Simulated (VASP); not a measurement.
# Ba3Mg (Fm-3m) in VASP: single point with PBEsol

Aim: the single point of Ba3Mg with PBEsol.

Everything below comes from runs of VASP 6.6.1. Logs are shortened: lines on timing, memory, paths and dates and some standing lists are left out, and cuts for length are marked.

### 1 The cell of the first run

The structure is cubic, space group Fm-3m (No. 225). The conventional cell has a = 9.846 Å, b = 9.846 Å, c = 9.846 Å, α = 90.00°, β = 90.00°, γ = 90.00°. Ba (site symmetry -43m) has 10 Ba at 4.26 to 4.92 Å and 4 Mg at 4.26 Å within 5.6 Å. Within 5.6 Å of Ba (site symmetry m-3m) lie 8 Ba at 4.26 Å and 6 Mg at 4.92 Å. Mg (site symmetry m-3m) has 14 Ba at 4.26 to 4.92 Å within 5.6 Å.

### 2 Single point, PBEsol (Sr replaced by Mg, lengths x 0.961, strained)

File INCAR:

```
SYSTEM = Ba3Mg
ALGO = Fast
EDIFF = 1E-6
ENCUT = 520
GGA = PS
ISIF = 2
ISMEAR = 0
LASPH = .True.
LCHARG = .True.
LELF = .True.
LREAL = .False.
LVHAR = .True.
LWAVE = .False.
NBANDS = 24
NELM = 80
PREC = Accurate
SIGMA = 0.1
```

File KPOINTS:

```
k-points
0
Gamma
  8 8 8
  0 0 0
```

File POSCAR:

```
Ba3Mg
1.0
    0.0000000000      4.9227506785      4.9227506785
    4.9227506785      0.0000000000      4.9227506785
    4.9227506785      4.9227506785      0.0000000000
Ba Mg
3 1
Direct
    0.2500000000      0.2500000000      0.2500000000
    0.7500000000      0.7500000000      0.7500000000
    0.5000000000      0.5000000000      0.5000000000
    0.0000000000      0.0000000000      0.0000000000
```

Potentials or basis: VASP PAW PBE potentials, release 64 (Ba_sv, Mg).

Run with:

```
> cat potpaw_PBE.64/Ba_sv/POTCAR potpaw_PBE.64/Mg/POTCAR > POTCAR
> mpirun -np 1 vasp_std > vasp.out
```

OUTCAR:

```text
SYSTEM = Ba3Mg
   EDIFF = 1E-6
   ENCUT = 520
   GGA = PS
   ISIF = 2
   ISMEAR = 0
   LASPH = .True.
   LREAL = .False.
   NELM = 80
   PREC = Accurate

 ion  position               nearest neighbor table
   1  0.250  0.250  0.250-   3 4.26   3 4.26   3 4.26   3 4.26
   2  0.750  0.750  0.750-   3 4.26   3 4.26   3 4.26   3 4.26
   3  0.500  0.500  0.500-   1 4.26   1 4.26   1 4.26   1 4.26   2 4.26   2 4.26   2 4.26   2 4.26

   4  0.000  0.000  0.000-

  LATTYP: Found a face centered cubic cell.
 ALAT       =     9.8455013570

  Lattice vectors:

 A1 = (   0.0000000000,   4.9227506785,   4.9227506785)
 A2 = (   4.9227506785,   0.0000000000,   4.9227506785)
 A3 = (   4.9227506785,   4.9227506785,   0.0000000000)

Analysis of symmetry for initial positions (statically):
=====================================================================
 Subroutine PRICEL returns:
 Original cell was already a primitive cell.

 Routine SETGRP: Setting up the symmetry group for a
 face centered cubic supercell.

 Subroutine GETGRP returns: Found 48 space group operations
 (whereof 48 operations were pure point group operations)
 out of a pool of 48 trial point group operations.

The static configuration has the point symmetry O_h .

Analysis of symmetry for dynamics (positions and initial velocities):
=====================================================================
 Subroutine PRICEL returns:
 Original cell was already a primitive cell.

 Routine SETGRP: Setting up the symmetry group for a
 face centered cubic supercell.

 Subroutine GETGRP returns: Found 48 space group operations
 (whereof 48 operations were pure point group operations)
 out of a pool of 48 trial point group operations.

The dynamic configuration has the point symmetry O_h .

 Subroutine INISYM returns: Found 48 space group operations
 (whereof 48 operations are pure point group operations),
 and found     1 'primitive' translations

----------------------------------------------------------------------------------------

                                     Primitive cell

  volume of cell :     238.5907

  direct lattice vectors                    reciprocal lattice vectors
     0.000000000  4.922750678  4.922750678    -0.101569231  0.101569231  0.101569231
     4.922750678  0.000000000  4.922750678     0.101569231 -0.101569231  0.101569231
     4.922750678  4.922750678  0.000000000     0.101569231  0.101569231 -0.101569231

  length of vectors
     6.961820774  6.961820774  6.961820774     0.175923068  0.175923068  0.175923068

  position of ions in fractional coordinates (direct lattice)
     0.250000000  0.250000000  0.250000000
     0.750000000  0.750000000  0.750000000
     0.500000000  0.500000000  0.500000000
     0.000000000  0.000000000  0.000000000

  ion indices of the primitive-cell ions
   primitive index   ion index
                 1           1
                 2           2
                 3           3
                 4           4

----------------------------------------------------------------------------------------

 KPOINTS: k-points

Automatic generation of k-mesh.
 Grid dimensions read from file:
 generate k-points for:    8    8    8

 Generating k-lattice:

  Cartesian coordinates                     Fractional coordinates (reciprocal lattice)
    -0.012696154  0.012696154  0.012696154     0.125000000  0.000000000  0.000000000
     0.012696154 -0.012696154  0.012696154     0.000000000  0.125000000  0.000000000
     0.012696154  0.012696154 -0.012696154     0.000000000  0.000000000  0.125000000

  Length of vectors
     0.021990384  0.021990384  0.021990384

  Shift w.r.t. Gamma in fractional coordinates (k-lattice)
     0.000000000  0.000000000  0.000000000

 Subroutine IBZKPT returns following result:
 ===========================================

 Found     29 irreducible k-points:

 Following reciprocal coordinates:
            Coordinates               Weight
  0.000000  0.000000  0.000000      1.000000
  0.125000  0.000000  0.000000      8.000000
  0.250000  0.000000  0.000000      8.000000
  0.375000  0.000000  0.000000      8.000000
  0.500000  0.000000  0.000000      4.000000
  0.125000  0.125000  0.000000      6.000000
[... 16 lines left out ...]
  0.500000  0.250000  0.125000     48.000000
 -0.375000  0.250000  0.125000     24.000000
 [... further k-points ...]
   k-points           NKPTS =     29   k-points in BZ     NKDIM =     29   number of bands    NBANDS=     24
   number of dos      NEDOS =    301   number of ions     NIONS =      4
   total plane-waves  NPLWV = 157464
   dimension x,y,z NGX =    54 NGY =   54 NGZ =   54
   dimension x,y,z NGXF=   108 NGYF=  108 NGZF=  108
   ions per type =               3   1
   NGX,Y,Z   is equivalent  to a cutoff of  12.90, 12.90, 12.90 a.u.
   NGXF,Y,Z  is equivalent  to a cutoff of  25.79, 25.79, 25.79 a.u.
 SYSTEM =  Ba3Mg
   PREC   = accura    normal or accurate (medium, high low for compatibility)
   ISTART =      0    job   : 0-new  1-cont  2-samecut
   ICHARG =      2    charge: 1-file 2-atom 10-const
   ISPIN  =      1    spin polarized calculation?
   LNONCOLLINEAR =      F non collinear calculations
   LSORBIT =      F    spin-orbit coupling
   LASPH  =      T    aspherical Exc in radial PAW
   ENCUT  =  520.0 eV  38.22 Ry    6.18 a.u.  12.94 12.94 12.94*2*pi/ulx,y,z
   NELM   =     80;   NELMIN=  2; NELMDL= -5     # of ELM steps
   EDIFF  = 0.1E-05   stopping-criterion for ELM
   LREAL  =      F    real-space projection
   EDIFFG = 0.1E-04   stopping-criterion for IOM
   NSW    =      0    number of steps for IOM
   IBRION =     -1    ionic relax: 0-MD 1-quasi-New 2-CG
   NFREE  =      0    steps in history (QN), initial steepest desc. (CG)
   ISIF   =      2    stress and relaxation
   ISYM   =      2    0-nonsym 1-usesym 2-fastsym
   POTIM  = 0.5000    time-step for ionic-motion
   TEBEG  =    0.0;   TEEND  =   0.0 temperature during run
   PSTRESS=    0.0 pullay stress
   NELECT =      32.0000    total number of electrons
   NUPDOWN=      -1.0000    fix difference up-down
   EMIN   =  10.00;   EMAX   =-10.00  energy-range for DOS
   EFERMI =   0.00;   METHOD = LEGACY
   ISMEAR =     0;   SIGMA  =   0.10  broadening in eV -4-tet -1-fermi 0-gaus
   EFERMI_NEDOS =   21; number of points for ismear=-14 and -15
   IALGO  =     68    algorithm
   IMIX   =      4    mixing-type and parameters
     AMIX     =   0.40;   BMIX     =  1.00
     AMIX_MAG =   1.60;   BMIX_MAG =  1.00
  volume/ion in A,a.u.               =      59.65       402.52
  Fermi-wavevector in a.u.,A,eV,Ry     =   0.837993  1.583577  9.554447  0.702232
  Thomas-Fermi vector in A             =   1.951974
   LORBIT       =      0    0 simple, 1 ext, 2 COOP (PROOUT), +10 PAW based schemes
   GGA     = PS    functional components
   LHFCALC =     F    Hartree Fock is set to
   AEXX    =    0.0000 exact exchange contribution
   IVDW    =     0    specifies the selected vdW correction
   LEPSILON=     F    determine dielectric tensor
   LRPA    =     F    only Hartree local field effects (RPA)
 non-spin polarized calculation
 RMM-DIIS sequential band-by-band and
 Gauss-broadening in eV      SIGMA  =   0.10
  energy-cutoff  :      520.00
  volume of cell :      238.59
 maximum number of plane-waves:      6452
 NGX is ok and might be reduce to    54
   NGX = 25   NGY = 25   NGZ = 25

 number of electron      31.9999998 magnetization

 Free energy of the ion-electron system (eV)
  ---------------------------------------------------
  ext. energy  EPLUGINS =         0.00000000
  ---------------------------------------------------
  free energy    TOTEN  =        -7.56210465 eV

  energy without entropy =       -7.53440924  energy(sigma->0) =       -7.54825695

 E-fermi :   1.1915     XC(G=0):  -7.2789

 val. band max:        1.1438546135   @ k =   0.0000   0.0000   0.0000
 cond. band min:       1.2056870858   @ k =   0.3750   0.2500   0.0000
 fundamental gap:      0.0618324723
 Fermi energy:         1.1914771108

 k-point     1 :       0.0000    0.0000    0.0000
  band No.  band energies     occupation
      1     -27.9098      2.00000
      2     -27.7846      2.00000
      3     -27.7835      2.00000
      4     -13.1413      2.00000
      5     -13.1413      2.00000
      6     -13.1413      2.00000
[... 16 lines left out ...]
     23       4.0739      0.00000
     24       4.0741      0.00000

 k-point     2 :       0.1250    0.0000    0.0000
  band No.  band energies     occupation
      1     -27.9088      2.00000
      2     -27.7852      2.00000
      3     -27.7839      2.00000
      4     -13.1475      2.00000
      5     -13.1475      2.00000
      6     -13.1475      2.00000
[... 16 lines left out ...]
     23       3.7385      0.00000
     24       3.8744      0.00000

 k-point     3 :       0.2500    0.0000    0.0000
  band No.  band energies     occupation
      1     -27.9063      2.00000
      2     -27.7867      2.00000
      3     -27.7850      2.00000
      4     -13.1608      2.00000
      5     -13.1608      2.00000
      6     -13.1539      2.00000
[... 16 lines left out ...]
     23       3.4067      0.00000
     24       3.4786      0.00000
[... 514 lines left out ...]
 k-point    23 :       0.5000    0.2500    0.1250
  band No.  band energies     occupation
      1     -27.9024      2.00000
      2     -27.7886      2.00000
      3     -27.7871      2.00000
      4     -13.1947      2.00000
      5     -13.1746      2.00000
      6     -13.1467      2.00000
[... 16 lines left out ...]
     23       2.9146      0.00000
     24       3.1301      0.00000

 k-point    24 :      -0.3750    0.2500    0.1250
  band No.  band energies     occupation
      1     -27.9015      2.00000
      2     -27.7889      2.00000
      3     -27.7877      2.00000
      4     -13.1989      2.00000
      5     -13.1671      2.00000
      6     -13.1546      2.00000
[... 16 lines left out ...]
     23       2.6958      0.00000
     24       2.8878      0.00000

 [... further k-points ...]

------------------------ aborting loop because EDIFF is reached ----------------------------------------

  FORCE on cell =-STRESS in cart. coord.  units (eV):
  Direction    XX          YY          ZZ          XY          YZ          ZX
  --------------------------------------------------------------------------------------
  -------------------------------------------------------------------------------------
  Total       -2.9312891     -2.9312891     -2.9312891      0.0000000     -0.0000000      0.0000000
  in kB      -19.6841072    -19.6841072    -19.6841072      0.0000000     -0.0000000      0.0000000
  external PRESSURE =     -19.6841072 kB  Pullay stress =       0.0000000 kB

 VOLUME and BASIS-vectors are now :
 -----------------------------------------------------------------------------
  energy-cutoff  :      520.00
  volume of cell :      238.59
      direct lattice vectors                 reciprocal lattice vectors
     0.000000000  4.922750678  4.922750678    -0.101569231  0.101569231  0.101569231
     4.922750678  0.000000000  4.922750678     0.101569231 -0.101569231  0.101569231
     4.922750678  4.922750678  0.000000000     0.101569231  0.101569231 -0.101569231

 POSITION                                       TOTAL-FORCE (eV/Angst)
 -----------------------------------------------------------------------------------
      2.46138      2.46138      2.46138        -0.000000      0.000000      0.000000
      7.38413      7.38413      7.38413         0.000000     -0.000000     -0.000000
      4.92275      4.92275      4.92275         0.000000      0.000000     -0.000000
      0.00000      0.00000      0.00000         0.000000      0.000000     -0.000000
 -----------------------------------------------------------------------------------
    total drift:                                0.000000     -0.000000     -0.000000

  FREE ENERGIE OF THE ION-ELECTRON SYSTEM (eV)
  ---------------------------------------------------
  free  energy   TOTEN  =        -7.5621046547 eV

  energy  without entropy=       -7.5344092376  energy(sigma->0) =       -7.54825695
```

Run time: 2.5 min. Hardware: 1 thread of AMD EPYC 9R45 (Zen 5), shared host; peak memory 0.44 GiB.

What came out:

* Free energy: -7.5621 eV
* Pressure: -2.0 GPa
* Band gap on the k mesh: zero (bands 16 and 17 overlap by 0.20 eV)

Levels at points of the mesh, in eV from the Fermi level:
| k point | band 14 | band 15 | band 16 | band 17 | band 18 | band 19 |
| --- | --- | --- | --- | --- | --- | --- |
| (0.00, 0.00, 0.00) | -0.15 | -0.15 | -0.05 | -0.05 | -0.05 | 0.91 |
| (0.50, 0.00, 0.00) | -1.56 | -0.21 | -0.21 | 0.43 | 0.70 | 0.70 |
| (0.50, 0.50, 0.00) | -1.25 | -0.57 | -0.53 | 0.54 | 0.54 | 0.84 |

Caveat: the cell differs from its parent crystal (Sr replaced by Mg, lengths x 0.961, strained); the PAW data sets were made with another functional, which shifts forces and pressure a little; spin-orbit coupling is left out, which moves the levels of the heavy elements.

The gap in the log of VASP goes by the Fermi energy; the results here count the filled bands.